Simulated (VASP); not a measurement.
**What goes wrong when SnS is relaxed with a bad input**

Some relaxations of SnS get a fault in the input on purpose. Which of them show, and how? The starting structure is a computed structure from the Materials Project. The first relaxation on each setting starts from this cell expanded by 3 % in volume.

Program: VASP 6.6.1. Level of theory: Kohn-Sham DFT with plane waves and PAW; PBEsol. Results are calculated unless marked as measured.

### Step 1. Set-up

Symmetry: Cmcm, No. 63, orthorhombic system. Conventional cell: a = 4.090 Å, b = 11.796 Å, c = 4.090 Å, α = 90.00°, β = 90.00°, γ = 90.00°. Sn has 5 S at 2.57 to 2.91 Å nearest. Nearest to S lie 5 Sn at 2.57 to 2.91 Å. Farther neighbours and most contacts between anions are not listed.

### Step 2. Reference relaxation

This run starts from the cell of an earlier relaxation, which isn't shown; the restart sets up the plane waves anew.

INCAR

```
SYSTEM = SnS
PREC = Accurate
ENCUT = 450
EDIFF = 1E-06
NELM = 100
ISMEAR = 0
SIGMA = 0.03
LREAL = .FALSE.
ALGO = Normal
GGA = PS
NBANDS = 26
LORBIT = 11
LWAVE = .FALSE.
LCHARG = .FALSE.
KPAR = 4
IBRION = 2
NSW = 50
ISIF = 3
EDIFFG = -0.004
```

POSCAR

```
SnS
1.0
    2.0199480084     -5.6516075401      0.0000000000
    2.0199480084      5.6516075401      0.0000000000
    0.0000000000      0.0000000000      4.0390351350
Sn S
2 2
Direct
    0.1233874682      0.8766125318      0.7500000000
    0.8766125318      0.1233874682      0.2500000000
    0.3523740525      0.6476259475      0.7500000000
    0.6476259475      0.3523740525      0.2500000000
```

KPOINTS

```
Automatic mesh
0
Gamma
6 6 6
0 0 0
```

Potentials, in the order of the species: Sn_d and S (PBE family, release 64).

Launch:

```sh
$ mpirun -np 4 vasp_std
```

The program printed:

```text
[banner, memory and clock lines left out]
running    4 mpi-ranks, on    1 nodes
 distrk:  each k-point on    1 cores,    4 groups
 distr:  one band on    1 cores,    1 groups

 POSCAR found type information on POSCAR SnS
 POSCAR found :  2 types and       4 ions
|                                                                             |
|               ----> ADVICE to this user running VASP <----                  |
|                                                                             |
|     You enforced a specific xc type in the INCAR file but a different       |
|     [... a line on the potential file left out ...]
|     I HOPE YOU KNOW WHAT YOU ARE DOING!                                     |
|                                                                             |

 LDA part: xc-table for (Slater+PW92), standard interpolation
 POSCAR, INCAR and KPOINTS ok, starting setup
 FFT: planning ... GRIDC
 FFT: planning ... GRID_SOFT
 FFT: planning ... GRID
 WAVECAR not read
 entering main loop
       N       E                     dE             d eps       ncg     rms          rms(c)
DAV:   1     0.345222224194E+03    0.34522E+03   -0.18352E+04  2744   0.190E+03
DAV:   2     0.271567906684E+02   -0.31807E+03   -0.31206E+03  2770   0.461E+02
DAV:   3    -0.176893126044E+02   -0.44846E+02   -0.43952E+02  3364   0.157E+02
DAV:   4    -0.196489998028E+02   -0.19597E+01   -0.19513E+01  3200   0.347E+01
DAV:   5    -0.197045217904E+02   -0.55522E-01   -0.55480E-01  3598   0.614E+00    0.806E+00
DAV:   6    -0.191665953059E+02    0.53793E+00   -0.13854E+00  3628   0.769E+00    0.532E+00
DAV:   7    -0.191571773276E+02    0.94180E-02   -0.31564E-01  3536   0.282E+00    0.217E+00
DAV:   8    -0.191534947322E+02    0.36826E-02   -0.37765E-02  3568   0.141E+00    0.263E-01
DAV:   9    -0.191530359768E+02    0.45876E-03   -0.52113E-03  3460   0.499E-01    0.888E-02
DAV:  10    -0.191530689467E+02   -0.32970E-04   -0.44747E-04  2962   0.136E-01    0.523E-02
DAV:  11    -0.191530809551E+02   -0.12008E-04   -0.78982E-05  4142   0.641E-02    0.146E-02
DAV:  12    -0.191530798363E+02    0.11188E-05   -0.92788E-06  2732   0.194E-02    0.414E-03
DAV:  13    -0.191530799054E+02   -0.69053E-07   -0.14924E-06  1706   0.105E-02
   1 F= -.19153080E+02 E0= -.19153080E+02  d E =-.191531E+02
 curvature:   0.00 expect dE= 0.000E+00 dE for cont linesearch  0.000E+00
 trial: gam= 0.00000 g(F)=  0.575E-06 g(S)=  0.382E-05 ort = 0.000E+00 (trialstep = 0.100E+01)
 search vector abs. value=  0.440E-05
 reached required accuracy - stopping structural energy minimisation
```

It took 32 s on 4 MPI ranks of AMD EPYC 7R43, shared host; peak memory 0.88 GiB.

The logs omit lines about the potential files and the build; timing stands in the text.

From OUTCAR (step 2):

```text
ion  position               nearest neighbor table
   1  0.123  0.877  0.750-   3 2.59   4 2.87   4 2.87   4 2.87   4 2.87   2 3.44   2 3.44
   2  0.877  0.123  0.250-   4 2.59   3 2.87   3 2.87   3 2.87   3 2.87   1 3.44   1 3.44
   3  0.352  0.648  0.750-   1 2.59   2 2.87   2 2.87   2 2.87   2 2.87
   4  0.648  0.352  0.250-   2 2.59   1 2.87   1 2.87   1 2.87   1 2.87

  LATTYP: Found a base centered orthorhombic cell.
 ALAT       =     4.0398960168
 B/A-ratio  =     2.7978975284
 C/A-ratio  =     0.9997869050

 Subroutine GETGRP returns: Found  8 space group operations
 (whereof  4 operations were pure point group operations)

The static configuration has the point symmetry C_2h.
 The point group associated with its full space group is D_2h.

 Found     52 irreducible k-points:

   k-points           NKPTS =     52   k-points in BZ     NKDIM =     52   number of bands    NBANDS=     26

   dimension x,y,z NGX =    42 NGY =   42 NGZ =   28
   dimension x,y,z NGXF=    84 NGYF=   84 NGZF=   56

   ENCUT  =  450.0 eV  33.07 Ry    5.75 a.u.  10.38 10.38  6.99*2*pi/ulx,y,z

   NELECT =      40.0000    total number of electrons

 k-points in reciprocal lattice and weights: Automatic mesh
   0.00000000  0.00000000  0.00000000       0.005
   0.16666667  0.00000000  0.00000000       0.019
   0.33333333  0.00000000  0.00000000       0.019
   0.50000000  0.00000000  0.00000000       0.009
   0.16666667  0.16666667  0.00000000       0.009
   0.33333333  0.16666667  0.00000000       0.019
   0.50000000  0.16666667  0.00000000       0.019
  -0.33333333  0.16666667  0.00000000       0.019
  -0.16666667  0.16666667  0.00000000       0.009
[...]
-0.33333333  0.33333333  0.50000000       0.009
   0.50000000  0.50000000  0.50000000       0.005

 average (electrostatic) potential at core
       1 -99.9503       2 -99.9503       3 -84.7483       4 -84.7483

 E-fermi :   6.8987

 k-point     1 :       0.0000    0.0000    0.0000
  band No.  band energies     occupation
    ...
     16       2.7974      2.00000
     17       3.1804      2.00000
     18       4.0419      2.00000
     19       4.6075      2.00000
     20       6.0260      2.00000
     21      10.1189      0.00000
     22      10.7987      0.00000
     23      10.9308      0.00000
     24      11.5814      0.00000
     25      12.1697      0.00000
    ...

 k-point     2 :       0.1667    0.0000    0.0000
  band No.  band energies     occupation
    ...
     16       3.0451      2.00000
     17       3.6596      2.00000
     18       4.7100      2.00000
     19       5.0691      2.00000
     20       5.9863      2.00000
     21       9.1310      0.00000
     22      10.5068      0.00000
     23      10.5951      0.00000
     24      11.2573      0.00000
     25      11.4670      0.00000
    ...

 k-point     3 :       0.3333    0.0000    0.0000
  band No.  band energies     occupation
    ...
     16       3.7202      2.00000
     17       4.2856      2.00000
     18       4.8643      2.00000
     19       5.7691      2.00000
     20       6.2911      2.00000
     21       7.9996      0.00000
     22       8.8243      0.00000
     23       9.3895      0.00000
     24       9.9675      0.00000
     25      10.6078      0.00000
    ...

  Total       -0.0057952      0.0087605      0.0143730      0.0000000      0.0000000      0.0000000
  in kB       -0.1006833      0.1522016      0.2497112      0.0000000      0.0000000      0.0000000
  external PRESSURE =       0.1004098 kB  Pullay stress =       0.0000000 kB

  energy-cutoff  :      450.00
  volume of cell :       92.22
      direct lattice vectors                 reciprocal lattice vectors
     2.019948008 -5.651607540  0.000000000     0.247531124 -0.088470404  0.000000000
     2.019948008  5.651607540  0.000000000     0.247531124  0.088470404  0.000000000
     0.000000000  0.000000000  4.039035135     0.000000000  0.000000000  0.247583882

 POSITION                                       TOTAL-FORCE (eV/Angst)
 -----------------------------------------------------------------------------------
      2.01995      4.25693      3.02928         0.000000      0.000375      0.000000
      2.01995     -4.25693      1.00976         0.000000     -0.000375     -0.000000
      2.01995      1.66865      3.02928         0.000000     -0.002412      0.000000
      2.01995     -1.66865      1.00976         0.000000      0.002412      0.000000
 -----------------------------------------------------------------------------------
    total drift:                               -0.000000     -0.000000     -0.000000

  FREE ENERGIE OF THE ION-ELECTRON SYSTEM (eV)
  ---------------------------------------------------
  free  energy   TOTEN  =       -19.1530799054 eV

  energy  without entropy=      -19.1530798098  energy(sigma->0) =      -19.15307986

 reached required accuracy - stopping structural energy minimisation

 total charge
# of ion       s       p       d       tot
------------------------------------------
    1        1.348   0.725  10.015  12.087
    2        1.348   0.725  10.015  12.087
    3        1.350   2.315   0.000   3.665
    4        1.350   2.315   0.000   3.665
--------------------------------------------------
tot          5.396   6.080  20.030  31.505

[... 3 further parts left out ...]
```

CONTCAR:

```
SnS
   1.00000000000000
     2.0199480084000001   -5.6516075400999997    0.0000000000000000
     2.0199480084000001    5.6516075400999997    0.0000000000000000
     0.0000000000000000    0.0000000000000000    4.0390351349999998
  Sn              S
     2     2
Direct
     0.1233874682000007    0.8766125317999993    0.7500000000000000
     0.8766125317999993    0.1233874682000007    0.2500000000000000
     0.3523740524999965    0.6476259475000035    0.7500000000000000
     0.6476259475000035    0.3523740524999965    0.2500000000000000
```

The PAW data sets were made with PBE, which is usual practice but a small mismatch for other functionals. The run keeps the 8 symmetry operations of its start, so it cannot find a distortion of lower symmetry.

The reference relaxation ends at 23.055 Å³ an atom.

### Step 3. Relaxation with a k mesh far too coarse

A slip made on purpose: a k mesh far too coarse. Against step 2 the input has a 2×2×2 mesh (also changed: NELM, NCORE and KPAR).

Changes to INCAR since step 2:

```diff
@@ -4,3 +4,3 @@
 EDIFF = 1E-06
-NELM = 100
+NELM = 60
 ISMEAR = 0
@@ -14,3 +14,3 @@
 LCHARG = .FALSE.
-KPAR = 4
+NCORE = 4
 IBRION = 2
```

POSCAR

```
SnS
1.0
    2.0654708773     -5.9565214846      0.0000000000
    2.0654708773      5.9565214846      0.0000000000
    0.0000000000      0.0000000000      4.1308241441
Sn S
2 2
Direct
    0.1282178400      0.8717821600      0.7500000000
    0.8717821600      0.1282178400      0.2500000000
    0.3461255000      0.6538745000      0.7500000000
    0.6538745000      0.3461255000      0.2500000000
```

KPOINTS

```
Automatic mesh
0
Gamma
2 2 2
0 0 0
```

Launch:

```sh
$ mpirun -np 4 vasp_std
```

The program printed:

```text
[banner, memory and clock lines left out]
running    4 mpi-ranks, on    1 nodes
[...]
[... a notice as in an earlier step ...]

 LDA part: xc-table for (Slater+PW92), standard interpolation
 POSCAR, INCAR and KPOINTS ok, starting setup
[...]
entering main loop
       N       E                     dE             d eps       ncg     rms          rms(c)
DAV:   1     0.341323347340E+03    0.34132E+03   -0.18468E+04   312   0.184E+03
DAV:   2     0.277377025071E+02   -0.31359E+03   -0.30767E+03   320   0.452E+02
DAV:   3    -0.170175987574E+02   -0.44755E+02   -0.43744E+02   398   0.155E+02
DAV:   4    -0.191139975267E+02   -0.20964E+01   -0.20887E+01   358   0.356E+01
[...]
DAV:  11    -0.183769404609E+02   -0.28317E-04   -0.10204E-04   434   0.576E-02    0.309E-02
DAV:  12    -0.183769432130E+02   -0.27521E-05   -0.15988E-05   308   0.242E-02    0.853E-03
DAV:  13    -0.183769440011E+02   -0.78806E-06   -0.34105E-06   312   0.111E-02
   1 F= -.18376944E+02 E0= -.18376944E+02  d E =-.183769E+02
[... from here on, the cycles between the ionic steps are left out ...]
   2 F= -.18482652E+02 E0= -.18482652E+02  d E =-.105708E+00
   4 F= -.18529174E+02 E0= -.18529174E+02  d E =-.152230E+00
   7 F= -.18584983E+02 E0= -.18584983E+02  d E =-.168028E-01
  10 F= -.18689373E+02 E0= -.18689373E+02  d E =-.234133E-01
  13 F= -.18712375E+02 E0= -.18712375E+02  d E =-.420747E-02
  16 F= -.18721217E+02 E0= -.18721217E+02  d E =-.130498E-01
  19 F= -.18725460E+02 E0= -.18725460E+02  d E =-.100050E-02
  22 F= -.18727222E+02 E0= -.18727222E+02  d E =-.158388E-02
  25 F= -.18727778E+02 E0= -.18727778E+02  d E =-.535586E-03
  28 F= -.18727917E+02 E0= -.18727917E+02  d E =-.139356E-03
  31 F= -.18728037E+02 E0= -.18728037E+02  d E =-.107559E-03
  34 F= -.18728037E+02 E0= -.18728037E+02  d E =-.107323E-03
  37 F= -.18728042E+02 E0= -.18728042E+02  d E =-.483923E-05
  38 F= -.18728043E+02 E0= -.18728043E+02  d E =-.567892E-05
  39 F= -.18728043E+02 E0= -.18728043E+02  d E =-.579409E-05
[...]
reached required accuracy - stopping structural energy minimisation
```

The job ended after 87 s (4 MPI ranks; peak memory 0.46 GiB; 5.7 min of CPU time).

Parts of OUTCAR (step 3):

```text
  Total       -0.0024109     -0.0117702     -0.0045153      0.0000000      0.0000000      0.0000000
  in kB       -0.0380289     -0.1856587     -0.0712223      0.0000000      0.0000000      0.0000000
  external PRESSURE =      -0.0983033 kB  Pullay stress =       0.0000000 kB

 POSITION                                       TOTAL-FORCE (eV/Angst)
 -----------------------------------------------------------------------------------
      1.98036      4.76170      3.02447         0.000000      0.003348      0.000000
      1.98036     -4.76170      1.00816         0.000000     -0.003348     -0.000000
      1.98036      2.28440      3.02447         0.000000      0.001324      0.000000
      1.98036     -2.28440      1.00816         0.000000     -0.001324     -0.000000
 -----------------------------------------------------------------------------------
    total drift:                               -0.000000      0.000000      0.000000

  FREE ENERGIE OF THE ION-ELECTRON SYSTEM (eV)
  ---------------------------------------------------
  free  energy   TOTEN  =       -18.7280431259 eV

  energy  without entropy=      -18.7280431259  energy(sigma->0) =      -18.72804313

[... 1 part as in an earlier step ...]

[... 3 further parts left out ...]
[key lines of the parts left out:]
E-fermi :   5.9489
```

Logs of long relaxations may skip ionic steps without a mark.

With a k mesh far too coarse the cell ends at 25.393 Å³ an atom, +10.14 % from the reference, a by -2.0 %, b by +12.5 % and c by -0.2 %.

### Step 4. Relaxation with a cutoff far too low

A slip made on purpose: a cutoff far too low. Against step 2 the input has PREC = Normal and ENCUT = 140 (also changed: NELM).

Changes to INCAR since step 3:

```diff
@@ -1,4 +1,4 @@
 SYSTEM = SnS
-PREC = Accurate
-ENCUT = 450
+PREC = Normal
+ENCUT = 140
 EDIFF = 1E-06
@@ -14,3 +14,3 @@
 LCHARG = .FALSE.
-NCORE = 4
+KPAR = 4
 IBRION = 2
```

POSCAR is that of step 3.

KPOINTS

```
Automatic mesh
0
Gamma
6 6 6
0 0 0
```

Launch:

```sh
$ mpirun -np 4 vasp_std
```

The program printed:

```text
[banner, memory and clock lines left out]
running    4 mpi-ranks, on    1 nodes
[...]
[... a notice as in an earlier step ...]

 LDA part: xc-table for (Slater+PW92), standard interpolation
 POSCAR, INCAR and KPOINTS ok, starting setup
[...]
entering main loop
       N       E                     dE             d eps       ncg     rms          rms(c)
DAV:   1     0.158285585596E+03    0.15829E+03   -0.11154E+04  3236   0.600E+02
DAV:   2     0.152760917963E-01   -0.15827E+03   -0.15602E+03  3266   0.204E+02
DAV:   3    -0.644898752693E+01   -0.64643E+01   -0.64338E+01  3076   0.426E+01
DAV:   4    -0.650207044509E+01   -0.53083E-01   -0.53041E-01  3152   0.378E+00
[...]
DAV:  11    -0.443124785136E+01   -0.11166E-04   -0.95262E-05  2900   0.498E-02    0.603E-02
DAV:  12    -0.443124340024E+01    0.44511E-05   -0.30304E-05  2992   0.334E-02    0.104E-02
DAV:  13    -0.443124338219E+01    0.18051E-07   -0.23155E-06  2204   0.710E-03
   1 F= -.44312434E+01 E0= -.44312434E+01  d E =-.443124E+01
[...]
|     EEEEE    RRRRRR   RRRRRR   O     O  RRRRRR       #       #       #      |
|     E        R   R    R   R    O     O  R   R                               |
|     E        R    R   R    R   O     O  R    R      ###     ###     ###     |
|     EEEEEEE  R     R  R     R  OOOOOOO  R     R     ###     ###     ###     |
|                                                                             |
|     Orbital orthonormalization failed in the inversion of matrix            |
|     LAPACK: Routine ZPOTRF failed! kpoint: 1 spin: 1                        |
|                                                                             |
|     Possible solutions for this issue are:                                  |
|     - Please check whether the atoms are too close to each other.           |
|     - Decreasing POTIM might help during relaxations or MDs.                |
|     - Deleting CHGCAR or WAVECAR if incompatible with the structure.        |
|     - Try calculating without symmetrizing (ISYM = 0 or ISYM = -1).         |
|     - As last resort: using a different PAW for some of the atoms.          |
|                                                                             |
|       ---->  I REFUSE TO CONTINUE WITH THIS SICK JOB ... BYE!!! <----       |
|                                                                             |

1
1
1
1
```

The job ended after 8.2 s (4 MPI ranks).

VASP stopped with this message: “Orbital orthonormalization failed in the inversion of matrix LAPACK: Routine ZPOTRF failed! kpoint: 1 spin: 1”.

[end of part 1 of 2]

[Lines on the potential files, build, host, timing and source positions are cut from VASP's logs without a mark.]

[Logs are printed without paths, hosts, clocks, repeated set-up lines and the standing remarks that a program may print on its own settings, such as how far it seeks lower states.]

[Hosts, paths, dates, database ids (printed as entryN), source tags and the programs' standing remarks are cut or masked in the printed files.]
